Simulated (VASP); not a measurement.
# TiRh (P4/mmm) in VASP: further runs, part 3 of 3

VASP 6.6.1. Earlier steps stand in the parts before.

## Step 5: Electric field gradients, PBEsol (volume scaled by 1.06, crystal datasets)

Contents of INCAR:

```
SYSTEM = TiRh
ALGO = Normal ; EDIFF = 1E-8
ENCUT = 520 ; GGA = PS
ISIF = 2 ; ISMEAR = -1
LASPH = .True. ; LCHARG = .False.
LEFG = .True. ; LREAL = .False.
LWAVE = .False. ; NBANDS = 20
NELM = 80 ; PREC = Accurate
SIGMA = 0.05
```

Contents of KPOINTS:

```
k-points
0
Gamma
  11 11 10
  0 0 0
```

Contents of POSCAR:

```
TiRh
1.0
    3.0466031134      0.0000000000      0.0000000000
    0.0000000000      3.0466031134      0.0000000000
    0.0000000000      0.0000000000      3.4157029551
Ti Rh
1 1
Direct
    0.5000000000      0.5000000000      0.5000000000
    0.0000000000      0.0000000000      0.0000000000
```

Potentials or basis: VASP PAW PBE potentials, release 64 (Ti_sv, Rh_pv).

On the command line:

```bash
$ cat potpaw_PBE.64/Ti_sv/POTCAR potpaw_PBE.64/Rh_pv/POTCAR > POTCAR
$ mpirun -np 1 vasp_std > vasp.out
```

OUTCAR:

```text
SYSTEM = TiRh
   EDIFF = 1E-8
   ENCUT = 520
   GGA = PS
   ISIF = 2
   ISMEAR = -1
   LASPH = .True.
   LREAL = .False.
   NELM = 80
   PREC = Accurate

 ion  position               nearest neighbor table
   1  0.500  0.500  0.500-   2 2.75   2 2.75   2 2.75   2 2.75   2 2.75   2 2.75   2 2.75   2 2.75

   2  0.000  0.000  0.000-   1 2.75   1 2.75   1 2.75   1 2.75   1 2.75   1 2.75   1 2.75   1 2.75

  LATTYP: Found a simple tetragonal cell.
 ALAT       =     3.0466031134
 C/A-ratio  =     1.1211512717

  Lattice vectors:

 A1 = (   3.0466031134,   0.0000000000,   0.0000000000)
 A2 = (   0.0000000000,   3.0466031134,   0.0000000000)
 A3 = (   0.0000000000,   0.0000000000,   3.4157029551)

Analysis of symmetry for initial positions (statically):
=====================================================================
 Subroutine PRICEL returns:
 Original cell was already a primitive cell.

 Routine SETGRP: Setting up the symmetry group for a
 simple tetragonal supercell.
[... 743 lines left out ...]
      direct lattice vectors                 reciprocal lattice vectors
     3.046603113  0.000000000  0.000000000     0.328234418  0.000000000  0.000000000
     0.000000000  3.046603113  0.000000000     0.000000000  0.328234418  0.000000000
     0.000000000  0.000000000  3.415702955     0.000000000  0.000000000  0.292765505

 POSITION                                       TOTAL-FORCE (eV/Angst)
 -----------------------------------------------------------------------------------
      1.52330      1.52330      1.70785         0.000000      0.000000      0.000000
      0.00000      0.00000      0.00000         0.000000      0.000000      0.000000
 -----------------------------------------------------------------------------------
    total drift:                                0.000000      0.000000     -0.000000

  FREE ENERGIE OF THE ION-ELECTRON SYSTEM (eV)
  ---------------------------------------------------
  free  energy   TOTEN  =       -17.8242326232 eV

  energy  without entropy=      -17.8038246603  energy(sigma->0) =      -17.81402864

 Electric field gradients (V/A^2)
---------------------------------------------------------------------
 ion       V_xx      V_yy      V_zz      V_xy      V_xz      V_yz
---------------------------------------------------------------------
   1       1.407     1.407    -2.814    -0.000    -0.000     0.000
   2      -8.987    -8.987    17.973     0.000     0.000     0.000
---------------------------------------------------------------------

 Electric field gradients after diagonalization (V/A^2)
 (convention: |V_zz| > |V_xx| > |V_yy|)
----------------------------------------------------------------------
 ion       V_xx      V_yy      V_zz     asymmetry (V_yy - V_xx)/ V_zz
----------------------------------------------------------------------
   1       1.407     1.407    -2.814       0.000
   2      -8.987    -8.987    17.973       0.000
----------------------------------------------------------------------

           NMR quadrupolar parameters

 Cq : quadrupolar parameter    Cq=e*Q*V_zz/h
 eta: asymmetry parameters     (V_yy - V_xx)/ V_zz
 Q  : nuclear electric quadrupole moment in mb (millibarn)
----------------------------------------------------------------------
 ion       Cq(MHz)       eta       Q (mb)
----------------------------------------------------------------------
   1      -0.007       0.000       1.000
   2       0.043       0.000       1.000
----------------------------------------------------------------------
```

stdout:

```text
POSCAR found type information on POSCAR TiRh
 POSCAR found :  2 types and       2 ions
 scaLAPACK will be used
 -----------------------------------------------------------------------------
|                                                                             |
|                                                                             |
|     You enforced a specific xc type in the INCAR file but a different       |
|     I HOPE YOU KNOW WHAT YOU ARE DOING!                                     |
|                                                                             |
 -----------------------------------------------------------------------------

 LDA part: xc-table for (Slater+PW92), standard interpolation
 POSCAR, INCAR and KPOINTS ok, starting setup
 FFT: planning ... GRIDC
 FFT: planning ... GRID_SOFT
 FFT: planning ... GRID
 WAVECAR not read
 entering main loop
ion   1

ion   2
```

Wall time 42 s (1 thread of Intel Xeon Platinum 8559C (Emerald Rapids), shared host); peak memory 0.2 GiB.

Results:

```
Free energy            : -17.8242 eV
Pressure               : -15.9 GPa
Band gap on the k mesh : none (metal or under the smearing width)
```

Levels at points of the mesh, in eV from the Fermi level:
```csv
k point,band 9,band 10,band 11,band 12,band 13,band 14,band 15,band 16,band 17,band 18
"(0.00, 0.00, 0.00)",-4.78,-4.67,-2.25,-2.25,-1.64,0.30,1.12,2.32,2.41,2.41
"(0.00, 0.00, 0.50)",-3.80,-3.72,-2.10,-2.10,-1.26,-1.11,-0.48,0.72,0.72,1.75
```

Electric field gradients, principal values (V/Å²):
| atom | Vxx | Vyy | Vzz |
| --- | --- | --- | --- |
| 1 Ti | 1.407 | 1.407 | -2.814 |
| 2 Rh | -8.987 | -8.987 | 17.973 |

Caveat: so large a pressure means that the cell lies far from this level's equilibrium, or that cutoff or potentials fall short; the potentials were made for another functional, which shifts forces and pressure.

## Step 6: Electric field gradients, PBEsol (volume scaled by 0.94, crystal datasets)

Contents of INCAR:

```
PREC     = Accurate       # precision mode
ENCUT    = 520            # plane-wave cutoff, eV
EDIFF    = 1E-8           # SCF threshold, eV
ISMEAR   = -1             # smearing method
SIGMA    = 0.05           # smearing width, eV
LREAL    = F              # projectors in reciprocal space
LASPH    = T              # aspherical terms in the spheres
NELM     = 60             # most SCF steps
ALGO     = Normal         # electronic algorithm
ISIF     = 2              # what is computed and relaxed
LWAVE    = F              # write WAVECAR
LCHARG   = F              # write CHGCAR
GGA      = PS             # functional
LEFG     = T            
NBANDS   = 20             # bands
```

Contents of KPOINTS:

```
regular mesh
0
Gamma
  11 11 10
```

Contents of POSCAR:

```
TiRh
1.0
    2.9270032928      0.0000000000      0.0000000000
    0.0000000000      2.9270032928      0.0000000000
    0.0000000000      0.0000000000      3.2816134642
Ti Rh
1 1
Direct
    0.5000000000      0.5000000000      0.5000000000
    0.0000000000      0.0000000000      0.0000000000
```

Potentials or basis: VASP PAW PBE potentials, release 64 (Ti_sv, Rh_pv).

On the command line:

```bash
$ cat potpaw_PBE.64/Ti_sv/POTCAR potpaw_PBE.64/Rh_pv/POTCAR > POTCAR
$ mpirun -np 1 vasp_std > vasp.out
```

OUTCAR:

```text
PREC = Accurate
   ENCUT = 520
   EDIFF = 1E-8
   ISMEAR = -1
   LREAL = F
   LASPH = T
   NELM = 60
   ISIF = 2
   GGA = PS

 ion  position               nearest neighbor table
   1  0.500  0.500  0.500-   2 2.64   2 2.64   2 2.64   2 2.64   2 2.64   2 2.64   2 2.64   2 2.64

   2  0.000  0.000  0.000-   1 2.64   1 2.64   1 2.64   1 2.64   1 2.64   1 2.64   1 2.64   1 2.64

  LATTYP: Found a simple tetragonal cell.
 ALAT       =     2.9270032928
 C/A-ratio  =     1.1211512718

  Lattice vectors:

 A1 = (   2.9270032928,   0.0000000000,   0.0000000000)
 A2 = (   0.0000000000,   2.9270032928,   0.0000000000)
 A3 = (   0.0000000000,   0.0000000000,   3.2816134642)

Analysis of symmetry for initial positions (statically):
=====================================================================
 Subroutine PRICEL returns:
 Original cell was already a primitive cell.

 Routine SETGRP: Setting up the symmetry group for a
[... 743 lines left out ...]
  volume of cell :       28.11
      direct lattice vectors                 reciprocal lattice vectors
     2.927003293  0.000000000  0.000000000     0.341646353  0.000000000  0.000000000
     0.000000000  2.927003293  0.000000000     0.000000000  0.341646353  0.000000000
     0.000000000  0.000000000  3.281613464     0.000000000  0.000000000  0.304728150

 POSITION                                       TOTAL-FORCE (eV/Angst)
 -----------------------------------------------------------------------------------
      1.46350      1.46350      1.64081         0.000000      0.000000      0.000000
      0.00000      0.00000      0.00000         0.000000      0.000000      0.000000
 -----------------------------------------------------------------------------------
    total drift:                                0.000000      0.000000     -0.000000

  FREE ENERGIE OF THE ION-ELECTRON SYSTEM (eV)
  ---------------------------------------------------
  free  energy   TOTEN  =       -17.9600101453 eV

  energy  without entropy=      -17.9426758063  energy(sigma->0) =      -17.95134298

 Electric field gradients (V/A^2)
---------------------------------------------------------------------
 ion       V_xx      V_yy      V_zz      V_xy      V_xz      V_yz
---------------------------------------------------------------------
   1       2.685     2.685    -5.370    -0.000     0.000     0.000
   2     -16.188   -16.188    32.375    -0.000    -0.000     0.000
---------------------------------------------------------------------

 Electric field gradients after diagonalization (V/A^2)
 (convention: |V_zz| > |V_xx| > |V_yy|)
----------------------------------------------------------------------
 ion       V_xx      V_yy      V_zz     asymmetry (V_yy - V_xx)/ V_zz
----------------------------------------------------------------------
   1       2.685     2.685    -5.370       0.000
   2     -16.188   -16.188    32.375       0.000
----------------------------------------------------------------------

           NMR quadrupolar parameters

 Cq : quadrupolar parameter    Cq=e*Q*V_zz/h
 eta: asymmetry parameters     (V_yy - V_xx)/ V_zz
 Q  : nuclear electric quadrupole moment in mb (millibarn)
----------------------------------------------------------------------
 ion       Cq(MHz)       eta       Q (mb)
----------------------------------------------------------------------
   1      -0.013       0.000       1.000
   2       0.078       0.000       1.000
----------------------------------------------------------------------
```

It took 22 s on 1 thread of Intel Xeon 6975P-C (Granite Rapids), shared host; peak memory 0.19 GiB.

What came out:

```
Free energy            : -17.9600 eV
Pressure               : 6.0 GPa
Band gap on the k mesh : none (metal or under the smearing width)
```

Stress tensor (GPa, compression positive):
```
4.78 0.00 0.00
0.00 4.78 0.00
0.00 0.00 8.39
```

Levels at points of the mesh, in eV from the Fermi level:
| k point | band 10 | band 11 | band 12 | band 13 | band 14 | band 15 | band 16 | band 17 |
| --- | --- | --- | --- | --- | --- | --- | --- | --- |
| (0.00, 0.00, 0.00) | -5.53 | -2.63 | -2.63 | -1.89 | 0.33 | 1.31 | 2.74 | 2.86 |
| (0.00, 0.00, 0.50) | -4.01 | -2.42 | -2.42 | -1.44 | -1.43 | -0.42 | 0.79 | 0.79 |

Electric field gradients, principal values (V/Å²):
```csv
atom,Vxx,Vyy,Vzz
1 Ti,2.685,2.685,-5.370
2 Rh,-16.188,-16.188,32.375
```

Caveat: the PAW data sets were made with another functional, which shifts forces and pressure a little.

## Step 7: Overview

```csv
cell,gap on the mesh (eV),pressure (GPa)
"volume scaled by 1.01, PAW files",none,-8.5
"volume scaled by 1.02, crystal datasets",none,-10.1
"volume scaled by 1.04, crystal datasets",none,-13.2
"volume scaled by 1.06, crystal datasets",none,-15.9
"volume scaled by 0.94, crystal datasets",none,6.0
```

Alike in all rows: task electric field gradients; level PBEsol; potentials or basis VASP PAW PBE potentials, release 64 (Ti_sv, Rh_pv); no spin polarisation; k mesh 11 × 11 × 10; cutoff (eV) 520; smearing fermi-dirac 0.05 eV.

Caveats: the PAW data sets were made with another functional, which shifts forces and pressure a little (some runs); so large a pressure means that the cell lies far from this level's equilibrium, or that cutoff or potentials fall short (some runs); the potentials were made for another functional, which shifts forces and pressure (some runs).

Absolute energies hang on the potentials; compare differences alone.
